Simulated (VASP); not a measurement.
Input of a VASP 6.6.1 run:

INCAR

```
SYSTEM = YB6
PREC = Accurate ; ENCUT = 700
EDIFF = 1E-7 ; ISMEAR = 0
SIGMA = 0.1 ; LREAL = .FALSE.
LASPH = .TRUE. ; NELM = 100
ALGO = Normal ; ISIF = 2
LWAVE = .FALSE. ; LCHARG = .FALSE.
GGA = PS ; IBRION = 2
NSW = 80 ; EDIFFG = -0.002
KPAR = 8
```

Contents of KPOINTS:

```
Automatic mesh
0
G
  10 10 10
  0 0 0
```

File POSCAR:

```
YB6                                     
1.0
    3.9939785646      0.0000000000      0.0000000000
    0.0000000000      3.9939785646      0.0000000000
    0.0000000000      0.0000000000      3.9939785646
  Y               B             
     1     6
Direct
     0.0000000000000000    0.0000000000000000    0.0000000000000000
     0.1987109728084349    0.5000000000000000    0.5000000000000000
     0.5000000000000000    0.1987109728084349    0.5000000000000000
     0.8012890271915651    0.5000000000000000    0.5000000000000000
     0.5000000000000000    0.8012890271915651    0.5000000000000000
     0.5000000000000000    0.5000000000000000    0.1987109728084349
     0.5000000000000000    0.5000000000000000    0.8012890271915651
```

Potentials or basis: VASP PAW PBE potentials, release 64 (Y_sv, B).

Launch:

```sh
$ cat potpaw_PBE.64/Y_sv/POTCAR potpaw_PBE.64/B/POTCAR > POTCAR
$ mpirun -np 8 vasp_std > vasp.out
```

Question: Estimate the band gap on the k mesh.

Answer: None (metal or under the smearing width).

Question: Predict the energy gained by relaxing.

Answer: 0.3 meV/atom.

The path:
```csv
step,energy change (eV),largest force (eV/Å),pressure (GPa)
1,0.0000,0.2495,12.41
2,0.0202,0.8118,11.82
3,-0.0021,0.0000,12.24
```

Caveat: the PAW data sets were made with another functional, which shifts forces and pressure a little.

Time and hardware: the PBEsol relaxation behind this (7 atoms in its input) took 23 s (wall time) on 8 MPI ranks of AMD EPYC 9R45 (Zen 5). The host was shared with other jobs.
